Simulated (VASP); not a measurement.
The cell holds one W (bcc) (111) slab, with vacuum along c, ions free to move until forces fall under 0.03 eV/Å, no reconstruction beyond this cell, dipole correction on.

Given:

```
CELL_PARAMETERS angstrom
      4.50735     0.00000     0.00000
     -2.25368     3.90348     0.00000
      0.00000     0.00000    24.32962
ATOMIC_POSITIONS crystal
  W  0.00000 0.00000 0.34109
  W  0.66667 0.33333 0.37077
  W  0.33333 0.66667 0.39921
  W  0.00000 0.00000 0.44397
  W  0.66667 0.33333 0.47979
  W  0.33333 0.66667 0.52021
  W  0.00000 0.00000 0.55603
  W  0.66667 0.33333 0.60079
  W  0.33333 0.66667 0.62923
  W  0.00000 0.00000 0.65891
```

These are PBE GGA, VASP's PBE PAW potentials (set 64) (plane waves; VASP) values and carry that method's errors. Run with 400 eV cut-off, 7×7×1 Γ-centred mesh, first-order Methfessel-Paxton smearing of 0.10 eV, potentials W_sv.

Slab and bulk use different k-meshes, so the surface energy is good to a few per cent at best. Unless said otherwise, spin-orbit coupling is left out, though it shifts the bands of the heavy elements here.

```
Property                                                     Value
------------------------  ----------------------------------------
surface energy                                           3.57 J/m²
work function                                              4.16 eV
band gap (on the k-mesh)  none (metal, semimetal or under 0.01 eV)
```

Measured: work function 4.47 eV (computed value off by -0.31 eV), as given by Richard Tran et al., Surface Science (2019), arXiv:1902.07811.

The cell is a thin slab with vacuum, built from W (bcc): (111) face.
